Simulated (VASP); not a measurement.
# FeRu (P-6m2) in VASP: single point with PBEsol+D4

Aim: the single point of FeRu with PBEsol+D4.

Everything below comes from runs of VASP 6.6.1. Logs are shortened: lines on timing, memory, paths and dates and some standing lists are left out, and cuts for length are marked.

### 1 The cell of the first run

The structure is hexagonal, space group P-6m2 (No. 187). The conventional cell has a = 2.643 Å, b = 2.643 Å, c = 4.070 Å, α = 90.00°, β = 90.00°, γ = 120.00°. Fe (site symmetry -6m2) has 6 Ru at 2.54 Å and 6 Fe at 2.64 Å within 3.4 Å. Ru (site symmetry -6m2) has 6 Fe at 2.54 Å and 6 Ru at 2.64 Å within 3.4 Å.

### 2 Single point, PBEsol+D4, collinear spin, ferromagnetic start

Contents of INCAR:

```
PREC     = Accurate       # precision mode
ENCUT    = 600            # plane-wave cutoff, eV
EDIFF    = 1E-6           # SCF threshold, eV
ISMEAR   = -1             # smearing method
SIGMA    = 0.1            # smearing width, eV
LREAL    = False          # projectors in reciprocal space
LASPH    = True           # aspherical terms in the spheres
NELM     = 200            # most SCF steps
ALGO     = Normal         # electronic algorithm
ISIF     = 2              # what is computed and relaxed
LWAVE    = False          # write WAVECAR
LCHARG   = False          # write CHGCAR
ISPIN    = 2              # spin polarisation
MAGMOM   = 3.5 0          # initial moments
LORBIT   = 11             # projections on sites
LMAXMIX  = 4              # l up to which the mixer works
GGA      = PS             # functional
IVDW     = 13             # dispersion correction
NBANDS   = 22             # bands
GGA_COMPAT= False
```

Contents of KPOINTS:

```
Automatic mesh
0
Gamma
  7 7 4
```

Contents of POSCAR:

```
FeRu
1.0
    2.6428010000      0.0000000000      0.0000000000
   -1.3214005000      2.2887328031      0.0000000000
    0.0000000000      0.0000000000      4.0702270000
Fe Ru
1 1
Direct
    0.0000000000      0.0000000000      0.5000000000
    0.6666666667      0.3333333333      0.0000000000
```

Potentials or basis: VASP PAW PBE potentials, release 64 (Fe, Ru_pv).

Started as:

```console
cat potpaw_PBE.64/Fe/POTCAR potpaw_PBE.64/Ru_pv/POTCAR > POTCAR
mpirun -np 1 vasp_std > vasp.out
```

OUTCAR:

```text
PREC = Accurate
   ENCUT = 600
   EDIFF = 1E-6
   ISMEAR = -1
   LREAL = False
   LASPH = True
   NELM = 200
   ISIF = 2
   ISPIN = 2
   LORBIT = 11
   GGA = PS
   IVDW = 13

 ion  position               nearest neighbor table
   1  0.000  0.000  0.500-   2 2.54   2 2.54   2 2.54   2 2.54   2 2.54   2 2.54
   2  0.667  0.333  0.000-   1 2.54   1 2.54   1 2.54   1 2.54   1 2.54   1 2.54

  LATTYP: Found a hexagonal cell.
 ALAT       =     2.6428010000
 C/A-ratio  =     1.5401186090

  Lattice vectors:

 A1 = (   2.6428010000,   0.0000000000,   0.0000000000)
 A2 = (  -1.3214005000,   2.2887328031,   0.0000000000)
 A3 = (   0.0000000000,   0.0000000000,   4.0702270000)

Analysis of symmetry for initial positions (statically):
=====================================================================
 Subroutine PRICEL returns:
 Original cell was already a primitive cell.

 Routine SETGRP: Setting up the symmetry group for a
 hexagonal supercell.

 Subroutine GETGRP returns: Found 12 space group operations
 (whereof 12 operations were pure point group operations)
 out of a pool of 24 trial point group operations.

The static configuration has the point symmetry D_3h.

Analysis of symmetry for dynamics (positions and initial velocities):
=====================================================================
 Subroutine PRICEL returns:
 Original cell was already a primitive cell.

 Routine SETGRP: Setting up the symmetry group for a
 hexagonal supercell.

 Subroutine GETGRP returns: Found 12 space group operations
 (whereof 12 operations were pure point group operations)
 out of a pool of 24 trial point group operations.

The dynamic configuration has the point symmetry D_3h.

Analysis of structural, dynamic, and magnetic symmetry:
=====================================================================
 Subroutine PRICEL returns:
 Original cell was already a primitive cell.

 Routine SETGRP: Setting up the symmetry group for a
 hexagonal supercell.

 Subroutine GETGRP returns: Found 12 space group operations
 (whereof 12 operations were pure point group operations)
 out of a pool of 24 trial point group operations.

The overall configuration has the point symmetry D_3h.

 Subroutine INISYM returns: Found 12 space group operations
 (whereof 12 operations are pure point group operations),
 and found     1 'primitive' translations

----------------------------------------------------------------------------------------

                                     Primitive cell

  volume of cell :      24.6194

  direct lattice vectors                    reciprocal lattice vectors
     2.642801000  0.000000000  0.000000000     0.378386417  0.218461499  0.000000000
    -1.321400500  2.288732803  0.000000000     0.000000000  0.436922999  0.000000000
     0.000000000  0.000000000  4.070227000     0.000000000  0.000000000  0.245686543

  length of vectors
     2.642801000  2.642801000  4.070227000     0.436922999  0.436922999  0.245686543

  position of ions in fractional coordinates (direct lattice)
     0.000000000  0.000000000  0.500000000
     0.666666667  0.333333333  0.000000000

  ion indices of the primitive-cell ions
   primitive index   ion index
                 1           1
                 2           2

----------------------------------------------------------------------------------------

 KPOINTS: Automatic mesh

Automatic generation of k-mesh.
 Grid dimensions read from file:
 generate k-points for:    7    7    4

 Generating k-lattice:

  Cartesian coordinates                     Fractional coordinates (reciprocal lattice)
     0.054055202  0.031208786  0.000000000     0.142857143  0.000000000  0.000000000
     0.000000000  0.062417571  0.000000000     0.000000000  0.142857143  0.000000000
     0.000000000  0.000000000  0.061421636     0.000000000  0.000000000  0.250000000

  Length of vectors
     0.062417571  0.062417571  0.061421636

  Shift w.r.t. Gamma in fractional coordinates (k-lattice)
     0.000000000  0.000000000  0.000000000

 Subroutine IBZKPT returns following result:
 ===========================================

 Found     24 irreducible k-points:

 Following reciprocal coordinates:
            Coordinates               Weight
  0.000000  0.000000  0.000000      1.000000
  0.142857  0.000000  0.000000      6.000000
  0.285714  0.000000  0.000000      6.000000
  0.428571 -0.000000  0.000000      6.000000
  0.142857  0.142857  0.000000      6.000000
  0.285714  0.142857  0.000000     12.000000
[... 16 lines left out ...]
  0.428571  0.142857  0.500000      6.000000
  0.285714  0.285714  0.500000      6.000000
   k-points           NKPTS =     24   k-points in BZ     NKDIM =     24   number of bands    NBANDS=     22
   number of dos      NEDOS =    301   number of ions     NIONS =      2
   total plane-waves  NPLWV =  20736
   dimension x,y,z NGX =    24 NGY =   24 NGZ =   36
   dimension x,y,z NGXF=    48 NGYF=   48 NGZF=   72
   ions per type =               1   1
   NGX,Y,Z   is equivalent  to a cutoff of  15.10, 15.10, 14.70 a.u.
   NGXF,Y,Z  is equivalent  to a cutoff of  30.19, 30.19, 29.41 a.u.
 SYSTEM =  unknown system
   PREC   = accura    normal or accurate (medium, high low for compatibility)
   ISTART =      0    job   : 0-new  1-cont  2-samecut
   ICHARG =      2    charge: 1-file 2-atom 10-const
   ISPIN  =      2    spin polarized calculation?
   LNONCOLLINEAR =      F non collinear calculations
   LSORBIT =      F    spin-orbit coupling
   LASPH  =      T    aspherical Exc in radial PAW
   ENCUT  =  600.0 eV  44.10 Ry    6.64 a.u.   5.28  5.28  8.13*2*pi/ulx,y,z
   NELM   =    200;   NELMIN=  2; NELMDL= -5     # of ELM steps
   EDIFF  = 0.1E-05   stopping-criterion for ELM
   LREAL  =      F    real-space projection
   EDIFFG = 0.1E-04   stopping-criterion for IOM
   NSW    =      0    number of steps for IOM
   IBRION =     -1    ionic relax: 0-MD 1-quasi-New 2-CG
   NFREE  =      0    steps in history (QN), initial steepest desc. (CG)
   ISIF   =      2    stress and relaxation
   ISYM   =      2    0-nonsym 1-usesym 2-fastsym
   POTIM  = 0.5000    time-step for ionic-motion
   TEBEG  =    0.0;   TEEND  =   0.0 temperature during run
   PSTRESS=    0.0 pullay stress
   NELECT =      22.0000    total number of electrons
   NUPDOWN=      -1.0000    fix difference up-down
   EMIN   =  10.00;   EMAX   =-10.00  energy-range for DOS
   EFERMI =   0.00;   METHOD = LEGACY
   ISMEAR =    -1;   SIGMA  =   0.10  broadening in eV -4-tet -1-fermi 0-gaus
   EFERMI_NEDOS =   21; number of points for ismear=-14 and -15
   IALGO  =     38    algorithm
   IMIX   =      4    mixing-type and parameters
     AMIX     =   0.40;   BMIX     =  1.00
     AMIX_MAG =   1.60;   BMIX_MAG =  1.00
  volume/ion in A,a.u.               =      12.31        83.07
  Fermi-wavevector in a.u.,A,eV,Ry     =   1.576847  2.979809 33.830174  2.486448
  Thomas-Fermi vector in A             =   2.677619
   LORBIT       =     11    0 simple, 1 ext, 2 COOP (PROOUT), +10 PAW based schemes
   GGA     = PS    functional components
   LHFCALC =     F    Hartree Fock is set to
   AEXX    =    0.0000 exact exchange contribution
   IVDW    =    13    specifies the selected vdW correction
   LEPSILON=     F    determine dielectric tensor
   LRPA    =     F    only Hartree local field effects (RPA)
 spin polarized calculation
  energy-cutoff  :      600.00
  volume of cell :       24.62
 maximum number of plane-waves:       830
 NGX is ok and might be reduce to    24
   NGX = 11   NGY = 11   NGZ = 17

 number of electron      22.0000002 magnetization      -0.0161709

 number of electron      22.0000002 magnetization       0.0040625

 Free energy of the ion-electron system (eV)
  ---------------------------------------------------
  ext. energy  EPLUGINS =         0.00000000
  ---------------------------------------------------
  free energy    TOTEN  =       -18.88975319 eV

  energy without entropy =      -18.78903634  energy(sigma->0) =      -18.83939477

 E-fermi :   9.6962     XC(G=0): -13.9100

 val. band max:        9.6639518299   @ k =   0.2857   0.0000   0.2500
 cond. band min:       9.7188389625   @ k =   0.1429   0.1429   0.0000
 fundamental gap:      0.0548871326
 Fermi energy:         9.6962440785

 spin component 1

 k-point     1 :       0.0000    0.0000    0.0000
  band No.  band energies     occupation
      1     -33.3494      1.00000
      2     -32.8240      1.00000
      3     -32.8240      1.00000
      4       1.3875      1.00000
      5       3.9787      1.00000
      6       7.2800      1.00000
[... 14 lines left out ...]
     21      32.1805      0.00000
     22      32.1805      0.00000

 k-point     2 :       0.1429    0.0000    0.0000
  band No.  band energies     occupation
      1     -33.3248      1.00000
      2     -33.0058      1.00000
      3     -32.8660      1.00000
      4       2.0872      1.00000
      5       4.4732      1.00000
      6       6.6541      1.00000
[... 14 lines left out ...]
     21      30.4749      0.00000
     22      31.4092      0.00000

 k-point     3 :       0.2857    0.0000    0.0000
  band No.  band energies     occupation
      1     -33.4024      1.00000
      2     -33.2693      1.00000
      3     -32.9594      1.00000
      4       3.6304      1.00000
      5       4.7810      1.00000
      6       5.8853      1.00000
[... 14 lines left out ...]
     21      29.3682      0.00000
     22      31.0552      0.00000
[... 476 lines left out ...]
 k-point    23 :       0.4286    0.1429    0.5000
  band No.  band energies     occupation
      1     -33.6936      1.00000
      2     -33.2118      1.00000
      3     -33.1582      1.00000
      4       4.2421      1.00000
      5       4.5979      1.00000
      6       6.1621      1.00000
[... 14 lines left out ...]
     21      27.9921      0.00000
     22      29.2728      0.00000

 k-point    24 :       0.2857    0.2857    0.5000
  band No.  band energies     occupation
      1     -33.5715      1.00000
      2     -33.3346      1.00000
      3     -33.2057      1.00000
      4       4.8144      1.00000
      5       5.8156      1.00000
      6       6.1828      1.00000
[... 14 lines left out ...]
     21      29.3408      0.00000
     22      31.5539      0.00000
 Fermi energy:         9.6962440785

 spin component 2

 k-point     1 :       0.0000    0.0000    0.0000
  band No.  band energies     occupation
      1     -33.3495      1.00000
      2     -32.8240      1.00000
      3     -32.8240      1.00000
      4       1.3875      1.00000
      5       3.9794      1.00000
      6       7.2803      1.00000
[... 14 lines left out ...]
     21      32.1810      0.00000
     22      32.1810      0.00000

 k-point     2 :       0.1429    0.0000    0.0000
  band No.  band energies     occupation
      1     -33.3249      1.00000
      2     -33.0058      1.00000
      3     -32.8660      1.00000
      4       2.0873      1.00000
      5       4.4739      1.00000
      6       6.6547      1.00000
[... 14 lines left out ...]
     21      30.4749      0.00000
     22      31.4088      0.00000

 k-point     3 :       0.2857    0.0000    0.0000
  band No.  band energies     occupation
      1     -33.4024      1.00000
      2     -33.2694      1.00000
      3     -32.9594      1.00000
      4       3.6305      1.00000
      5       4.7816      1.00000
      6       5.8856      1.00000
[... 14 lines left out ...]
     21      29.3686      0.00000
     22      31.0549      0.00000
[... 476 lines left out ...]
 k-point    23 :       0.4286    0.1429    0.5000
  band No.  band energies     occupation
      1     -33.6936      1.00000
      2     -33.2119      1.00000
      3     -33.1582      1.00000
      4       4.2423      1.00000
      5       4.5983      1.00000
      6       6.1637      1.00000
[... 14 lines left out ...]
     21      27.9926      0.00000
     22      29.2729      0.00000

 k-point    24 :       0.2857    0.2857    0.5000
  band No.  band energies     occupation
      1     -33.5715      1.00000
      2     -33.3346      1.00000
      3     -33.2058      1.00000
      4       4.8147      1.00000
      5       5.8166      1.00000
      6       6.1833      1.00000
[... 14 lines left out ...]
     21      29.3412      0.00000
     22      31.5538      0.00000

------------------------ aborting loop because EDIFF is reached ----------------------------------------

  DFT-D4 for vdW energy calculation

  Edisp (eV):   -0.50870

  FORCE on cell =-STRESS in cart. coord.  units (eV):
  Direction    XX          YY          ZZ          XY          YZ          ZX
  --------------------------------------------------------------------------------------
  -------------------------------------------------------------------------------------
  Total      -2.34711    -2.34711    -2.61738     0.00000     0.00000     0.00000
  in kB    -152.74427  -152.74427  -170.33317     0.00000     0.00000     0.00000
  external pressure =     -158.61 kB  Pullay stress =        0.00 kB

 VOLUME and BASIS-vectors are now :
 -----------------------------------------------------------------------------
  energy-cutoff  :      600.00
  volume of cell :       24.62
      direct lattice vectors                 reciprocal lattice vectors
     2.642801000  0.000000000  0.000000000     0.378386417  0.218461499  0.000000000
    -1.321400500  2.288732803  0.000000000     0.000000000  0.436922999  0.000000000
     0.000000000  0.000000000  4.070227000     0.000000000  0.000000000  0.245686543

 POSITION                                       TOTAL-FORCE (eV/Angst)
 -----------------------------------------------------------------------------------
      0.00000      0.00000      2.03511         0.000000     -0.000000      0.000000
      1.32140      0.76291      0.00000        -0.000000      0.000000      0.000000
 -----------------------------------------------------------------------------------
    total drift:                               -0.000000      0.000000      0.000000

  FREE ENERGIE OF THE ION-ELECTRON SYSTEM (eV)
  ---------------------------------------------------
  free  energy   TOTEN  =       -19.3984512585 eV

  energy  without entropy=      -19.2977344085  energy(sigma->0) =      -19.34809283

 total charge

# of ion       s       p       d       tot
------------------------------------------
    1        0.478   0.542   6.280   7.300
    2        0.425   6.325   5.971  12.721
--------------------------------------------------
tot          0.903   6.867  12.251  20.021

 magnetization (x)

# of ion       s       p       d       tot
------------------------------------------
    1       -0.000  -0.000   0.004   0.004
    2       -0.000  -0.000  -0.000  -0.000
--------------------------------------------------
tot         -0.000  -0.000   0.004   0.004
```

It took 56 s on 1 thread of Intel Xeon 8259CL, shared host; peak memory 0.19 GiB.

What came out:

* Free energy: -19.3985 eV
* Pressure: -15.9 GPa
* Band gap on the k mesh: zero (filled and empty bands overlap)
* Net moment: 0.00 μB per cell
* Valence electrons inside the program's atomic spheres: Fe 7.30; Ru 12.72
* Dispersion energy per atom: -0.254 eV

Caveat: the k points lie up to 0.39 Å⁻¹ apart, too coarse for converged energies and pressures of a metal; the moments typed at the start vanished in this run; the PAW data sets were made with another functional, which shifts forces and pressure a little.

The gap in the log of VASP goes by the Fermi energy; the results here count the filled bands.